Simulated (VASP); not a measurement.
# KMgH3 in VASP: further runs

KMgH3 is run at these levels: r2SCAN; tasks: single point.

Program: VASP 6.6.1. These are calculated values, not measurements. Logs are shortened: lines on timing, memory, paths and dates and some standing lists are left out, and cuts for length are marked.

### Step 1. The cell of the first run

It takes space group Pm-3m (No. 221, cubic). The conventional cell has a = 3.824 Å, b = 3.824 Å, c = 3.824 Å, α = 90.00°, β = 90.00°, γ = 90.00°. K (site symmetry m-3m) has 12 H at 2.70 Å and 8 Mg at 3.31 Å within 3.6 Å. Mg (site symmetry m-3m) has 6 H at 1.91 Å within 2.5 Å. H (site symmetry 4/mmm) has 2 Mg at 1.91 Å within 2.5 Å.

### Step 2. Single point, r2SCAN (strain -0.050 along x and y, -0.050 along z)

POSCAR

```
KMgH3
1.0
    3.8237500000      0.0000000000      0.0000000000
    0.0000000000      3.8237500000      0.0000000000
    0.0000000000      0.0000000000      3.8237500000
K Mg H
1 1 3
Direct
    0.0000000000      0.0000000000      0.0000000000
    0.5000000000      0.5000000000      0.5000000000
    0.0000000000      0.5000000000      0.5000000000
    0.5000000000      0.0000000000      0.5000000000
    0.5000000000      0.5000000000      0.0000000000
```

INCAR.step1

```
PREC = Accurate
ENCUT = 520
ISMEAR = 0
SIGMA = 0.05
LREAL = False
LASPH = True
NELM = 60
NBANDS = 15
GGA = PE
ALGO = Normal
EDIFF = 1E-4
LWAVE = True
LCHARG = False
```

INCAR.step2

```
PREC = Accurate
ENCUT = 520
EDIFF = 1E-6
ISMEAR = 0
SIGMA = 0.05
LREAL = False
LASPH = True
NELM = 60
ALGO = Normal
ISIF = 2
LWAVE = False
LCHARG = False
METAGGA = R2SCAN
LMIXTAU = True
NBANDS = 15
ISTART = 1
```

KPOINTS

```
Automatic mesh
0
Gamma
  6 6 6
```

Potentials or basis: VASP PAW PBE potentials, release 64 (K_sv, Mg, H).

Command:

```bash
cat potpaw_PBE.64/K_sv/POTCAR potpaw_PBE.64/Mg/POTCAR potpaw_PBE.64/H/POTCAR > POTCAR
cp INCAR.step1 INCAR
mpirun -np 1 vasp_std > vasp.out
cp INCAR.step2 INCAR
mpirun -np 1 vasp_std > vasp.out
```

OUTCAR:

```text
PREC = Accurate
   ENCUT = 520
   EDIFF = 1E-6
   ISMEAR = 0
   LREAL = False
   LASPH = True
   NELM = 60
   ISIF = 2
   METAGGA = R2SCAN
   ISTART = 1

 ion  position               nearest neighbor table
   1  0.000  0.000  0.000-   2 3.31   2 3.31   2 3.31   2 3.31   2 3.31   2 3.31   2 3.31   2 3.31

   2  0.500  0.500  0.500-   3 1.91   4 1.91   5 1.91   5 1.91   4 1.91   3 1.91   1 3.31   1 3.31
                             1 3.31   1 3.31   1 3.31   1 3.31   1 3.31   1 3.31
   3  0.000  0.500  0.500-   2 1.91   2 1.91
   4  0.500  0.000  0.500-   2 1.91   2 1.91
   5  0.500  0.500  0.000-   2 1.91   2 1.91

  LATTYP: Found a simple cubic cell.
 ALAT       =     3.8237500000

  Lattice vectors:

 A1 = (   3.8237500000,   0.0000000000,   0.0000000000)
 A2 = (   0.0000000000,   3.8237500000,   0.0000000000)
 A3 = (   0.0000000000,   0.0000000000,   3.8237500000)

Analysis of symmetry for initial positions (statically):
=====================================================================
 Subroutine PRICEL returns:
 Original cell was already a primitive cell.

 Routine SETGRP: Setting up the symmetry group for a
 simple cubic supercell.

 Subroutine GETGRP returns: Found 48 space group operations
 (whereof 48 operations were pure point group operations)
 out of a pool of 48 trial point group operations.

The static configuration has the point symmetry O_h .

Analysis of symmetry for dynamics (positions and initial velocities):
=====================================================================
 Subroutine PRICEL returns:
 Original cell was already a primitive cell.

 Routine SETGRP: Setting up the symmetry group for a
 simple cubic supercell.

 Subroutine GETGRP returns: Found 48 space group operations
 (whereof 48 operations were pure point group operations)
 out of a pool of 48 trial point group operations.

The dynamic configuration has the point symmetry O_h .

 Subroutine INISYM returns: Found 48 space group operations
 (whereof 48 operations are pure point group operations),
 and found     1 'primitive' translations

----------------------------------------------------------------------------------------

                                     Primitive cell

  volume of cell :      55.9073

  direct lattice vectors                    reciprocal lattice vectors
     3.823750000  0.000000000  0.000000000     0.261523374  0.000000000  0.000000000
     0.000000000  3.823750000  0.000000000     0.000000000  0.261523374  0.000000000
     0.000000000  0.000000000  3.823750000     0.000000000  0.000000000  0.261523374

  length of vectors
     3.823750000  3.823750000  3.823750000     0.261523374  0.261523374  0.261523374

  position of ions in fractional coordinates (direct lattice)
     0.000000000  0.000000000  0.000000000
     0.500000000  0.500000000  0.500000000
     0.000000000  0.500000000  0.500000000
     0.500000000  0.000000000  0.500000000
     0.500000000  0.500000000  0.000000000

  ion indices of the primitive-cell ions
   primitive index   ion index
                 1           1
                 2           2
                 3           3
                 4           4
                 5           5

----------------------------------------------------------------------------------------

 KPOINTS: Automatic mesh

Automatic generation of k-mesh.
 Grid dimensions read from file:
 generate k-points for:    6    6    6

 Generating k-lattice:

  Cartesian coordinates                     Fractional coordinates (reciprocal lattice)
     0.043587229  0.000000000  0.000000000     0.166666667  0.000000000  0.000000000
     0.000000000  0.043587229  0.000000000     0.000000000  0.166666667  0.000000000
     0.000000000  0.000000000  0.043587229     0.000000000  0.000000000  0.166666667

  Length of vectors
     0.043587229  0.043587229  0.043587229

  Shift w.r.t. Gamma in fractional coordinates (k-lattice)
     0.000000000  0.000000000  0.000000000

 Subroutine IBZKPT returns following result:
 ===========================================

 Found     20 irreducible k-points:

 Following reciprocal coordinates:
            Coordinates               Weight
  0.000000  0.000000  0.000000      1.000000
  0.166667  0.000000  0.000000      6.000000
  0.333333  0.000000  0.000000      6.000000
  0.500000  0.000000  0.000000      3.000000
  0.166667  0.166667  0.000000     12.000000
  0.333333  0.166667  0.000000     24.000000
[... 12 lines left out ...]
  0.500000  0.500000  0.333333      6.000000
  0.500000  0.500000  0.500000      1.000000
   k-points           NKPTS =     20   k-points in BZ     NKDIM =     20   number of bands    NBANDS=     15
   number of dos      NEDOS =    301   number of ions     NIONS =      5
   total plane-waves  NPLWV =  21952
   dimension x,y,z NGX =    28 NGY =   28 NGZ =   28
   dimension x,y,z NGXF=    56 NGYF=   56 NGZF=   56
   ions per type =               1   1   3
   NGX,Y,Z   is equivalent  to a cutoff of  12.17, 12.17, 12.17 a.u.
   NGXF,Y,Z  is equivalent  to a cutoff of  24.35, 24.35, 24.35 a.u.
 SYSTEM =  unknown system
   PREC   = accura    normal or accurate (medium, high low for compatibility)
   ISTART =      1    job   : 0-new  1-cont  2-samecut
   ICHARG =      0    charge: 1-file 2-atom 10-const
   ISPIN  =      1    spin polarized calculation?
   LNONCOLLINEAR =      F non collinear calculations
   LSORBIT =      F    spin-orbit coupling
   LASPH  =      T    aspherical Exc in radial PAW
   ENCUT  =  520.0 eV  38.22 Ry    6.18 a.u.   7.11  7.11  7.11*2*pi/ulx,y,z
   NELM   =     60;   NELMIN=  2; NELMDL=  0     # of ELM steps
   EDIFF  = 0.1E-05   stopping-criterion for ELM
   LREAL  =      F    real-space projection
   EDIFFG = 0.1E-04   stopping-criterion for IOM
   NSW    =      0    number of steps for IOM
   IBRION =     -1    ionic relax: 0-MD 1-quasi-New 2-CG
   NFREE  =      0    steps in history (QN), initial steepest desc. (CG)
   ISIF   =      2    stress and relaxation
   ISYM   =      2    0-nonsym 1-usesym 2-fastsym
   POTIM  = 0.5000    time-step for ionic-motion
   TEBEG  =    0.0;   TEEND  =   0.0 temperature during run
   PSTRESS=    0.0 pullay stress
   NELECT =      14.0000    total number of electrons
   NUPDOWN=      -1.0000    fix difference up-down
   EMIN   =  10.00;   EMAX   =-10.00  energy-range for DOS
   EFERMI =   0.00;   METHOD = LEGACY
   ISMEAR =     0;   SIGMA  =   0.05  broadening in eV -4-tet -1-fermi 0-gaus
   EFERMI_NEDOS =   21; number of points for ismear=-14 and -15
   IALGO  =     38    algorithm
   IMIX   =      4    mixing-type and parameters
     AMIX     =   0.40;   BMIX     =  1.00
     AMIX_MAG =   1.60;   BMIX_MAG =  1.00
  volume/ion in A,a.u.               =      11.18        75.46
  Fermi-wavevector in a.u.,A,eV,Ry     =   1.031877  1.949965 14.487083  1.064771
  Thomas-Fermi vector in A             =   2.166047
   LORBIT       =      0    0 simple, 1 ext, 2 COOP (PROOUT), +10 PAW based schemes
   METAGGA = R2SCAN    functional components
   LHFCALC =     F    Hartree Fock is set to
   AEXX    =    0.0000 exact exchange contribution
   IVDW    =     0    specifies the selected vdW correction
   LEPSILON=     F    determine dielectric tensor
   LRPA    =     F    only Hartree local field effects (RPA)
 non-spin polarized calculation
 Gauss-broadening in eV      SIGMA  =   0.05
  energy-cutoff  :      520.00
  volume of cell :       55.91
 maximum number of plane-waves:      1532
   NGX = 15   NGY = 15   NGZ = 15

 number of electron      13.9999997 magnetization

 Free energy of the ion-electron system (eV)
  ---------------------------------------------------
  ext. energy  EPLUGINS =         0.00000000
  ---------------------------------------------------
  free energy    TOTEN  =       -22.19589539 eV

  energy without entropy =      -22.19589539  energy(sigma->0) =      -22.19589539

 E-fermi :   0.3919     XC(G=0):  -9.3082

 val. band max:        0.0530920841   @ k =   0.5000   0.0000   0.0000
 cond. band min:       3.7352099583   @ k =   0.5000   0.5000   0.5000
 fundamental gap:      3.6821178743
 Fermi energy:         0.3919132858

 k-point     1 :       0.0000    0.0000    0.0000
  band No.  band energies     occupation
      1     -29.8941      2.00000
      2     -12.5689      2.00000
      3     -12.5689      2.00000
      4     -12.5689      2.00000
      5      -5.9297      2.00000
      6      -0.4983      2.00000
      7      -0.4983      2.00000
      8       7.1877      0.00000
      9       7.1877      0.00000
     10       7.1877      0.00000
     11       9.2935      0.00000
     12       9.2935      0.00000
     13      10.3473      0.00000
     14      10.3473      0.00000
     15      10.3473      0.00000

 k-point     2 :       0.1667    0.0000    0.0000
  band No.  band energies     occupation
      1     -29.8884      2.00000
      2     -12.6761      2.00000
      3     -12.5607      2.00000
      4     -12.5607      2.00000
      5      -5.6098      2.00000
      6      -0.9157      2.00000
      7      -0.3759      2.00000
      8       6.9703      0.00000
      9       6.9703      0.00000
     10       7.4006      0.00000
     11       8.4519      0.00000
     12       9.6319      0.00000
     13      10.4352      0.00000
     14      10.4352      0.00000
     15      10.4647      0.00000

 k-point     3 :       0.3333    0.0000    0.0000
  band No.  band energies     occupation
      1     -29.8769      2.00000
      2     -12.8782      2.00000
      3     -12.5444      2.00000
      4     -12.5444      2.00000
      5      -4.7638      2.00000
      6      -1.9830      2.00000
      7      -0.1028      2.00000
      8       6.5609      0.00000
      9       6.5609      0.00000
     10       7.1594      0.00000
     11       8.3440      0.00000
     12      10.3670      0.00000
     13      10.7275      0.00000
     14      10.8138      0.00000
     15      10.8138      0.00000

 k-point     4 :       0.5000    0.0000    0.0000
  band No.  band energies     occupation
      1     -29.8712      2.00000
      2     -12.9739      2.00000
      3     -12.5361      2.00000
      4     -12.5361      2.00000
      5      -3.9209      2.00000
      6      -2.9420      2.00000
      7       0.0531      2.00000
      8       6.3699      0.00000
      9       6.3699      0.00000
     10       6.6033      0.00000
     11       9.3599      0.00000
     12      10.8770      0.00000
     13      10.9334      0.00000
     14      11.1607      0.00000
     15      11.1607      0.00000
[... 235 lines left out ...]
 k-point    18 :       0.5000    0.3333    0.3333
  band No.  band energies     occupation
      1     -29.8405      2.00000
      2     -12.8215      2.00000
      3     -12.7403      2.00000
      4     -12.7169      2.00000
      5      -2.8788      2.00000
      6      -2.1937      2.00000
      7      -1.8561      2.00000
      8       4.8824      0.00000
      9       6.1754      0.00000
     10       6.7375      0.00000
     11       7.4383      0.00000
     12      10.7893      0.00000
     13      11.4534      0.00000
     14      12.0418      0.00000
     15      12.4513      0.00000

 k-point    19 :       0.5000    0.5000    0.3333
  band No.  band energies     occupation
      1     -29.8355      2.00000
      2     -12.7979      2.00000
      3     -12.7979      2.00000
      4     -12.7099      2.00000
      5      -2.5148      2.00000
      6      -2.1932      2.00000
      7      -2.1932      2.00000
      8       4.4529      0.00000
      9       6.1254      0.00000
     10       7.1004      0.00000
     11       7.1004      0.00000
     12      11.7163      0.00000
     13      11.7764      0.00000
     14      11.7764      0.00000
     15      12.0621      0.00000

 k-point    20 :       0.5000    0.5000    0.5000
  band No.  band energies     occupation
      1     -29.8306      2.00000
      2     -12.7759      2.00000
      3     -12.7759      2.00000
      4     -12.7759      2.00000
      5      -2.2773      2.00000
      6      -2.2773      2.00000
      7      -2.2773      2.00000
      8       3.7352      0.00000
      9       6.9461      0.00000
     10       6.9461      0.00000
     11       6.9461      0.00000
     12      11.8301      0.00000
     13      11.8301      0.00000
     14      11.8301      0.00000
     15      12.1234      0.00000

------------------------ aborting loop because EDIFF is reached ----------------------------------------

  FORCE on cell =-STRESS in cart. coord.  units (eV):
  Direction    XX          YY          ZZ          XY          YZ          ZX
  --------------------------------------------------------------------------------------
  -------------------------------------------------------------------------------------
  Total        2.0808459      2.0808459      2.0808459      0.0000000      0.0000000      0.0000000
  in kB       59.6323636     59.6323636     59.6323636      0.0000000      0.0000000      0.0000000
  external PRESSURE =      59.6323636 kB  Pullay stress =       0.0000000 kB

 VOLUME and BASIS-vectors are now :
 -----------------------------------------------------------------------------
  energy-cutoff  :      520.00
  volume of cell :       55.91
      direct lattice vectors                 reciprocal lattice vectors
     3.823750000  0.000000000  0.000000000     0.261523374  0.000000000  0.000000000
     0.000000000  3.823750000  0.000000000     0.000000000  0.261523374  0.000000000
     0.000000000  0.000000000  3.823750000     0.000000000  0.000000000  0.261523374

 POSITION                                       TOTAL-FORCE (eV/Angst)
 -----------------------------------------------------------------------------------
      0.00000      0.00000      0.00000         0.000000      0.000000      0.000000
      1.91187      1.91187      1.91187         0.000000      0.000000      0.000000
      0.00000      1.91187      1.91187         0.000000      0.000000      0.000000
      1.91187      0.00000      1.91187         0.000000      0.000000      0.000000
      1.91187      1.91187      0.00000         0.000000      0.000000      0.000000
 -----------------------------------------------------------------------------------
    total drift:                               -0.000000     -0.000000     -0.000000

  FREE ENERGIE OF THE ION-ELECTRON SYSTEM (eV)
  ---------------------------------------------------
  free  energy   TOTEN  =       -22.1958953930 eV

  energy  without entropy=      -22.1958953930  energy(sigma->0) =      -22.19589539
```

Run time: 64 s. Hardware: 1 thread of Intel Xeon Platinum 8259CL at 2.50GHz (Skylake/Cascade Lake), shared host; peak memory 0.17 GiB.

What came out:

| Property | Result |
| --- | --- |
| Free energy | -22.1959 eV |
| Pressure | 6.0 GPa |
| Band gap on the k mesh | 3.68 eV, indirect (least direct gap 6.01 eV) |

Caveat: the cell differs from its parent crystal (strain -0.050 along x and y, -0.050 along z); the PAW data sets were made with another functional, which shifts forces and pressure a little. A k mesh can miss the band edges.

[end of part 1 of 2]
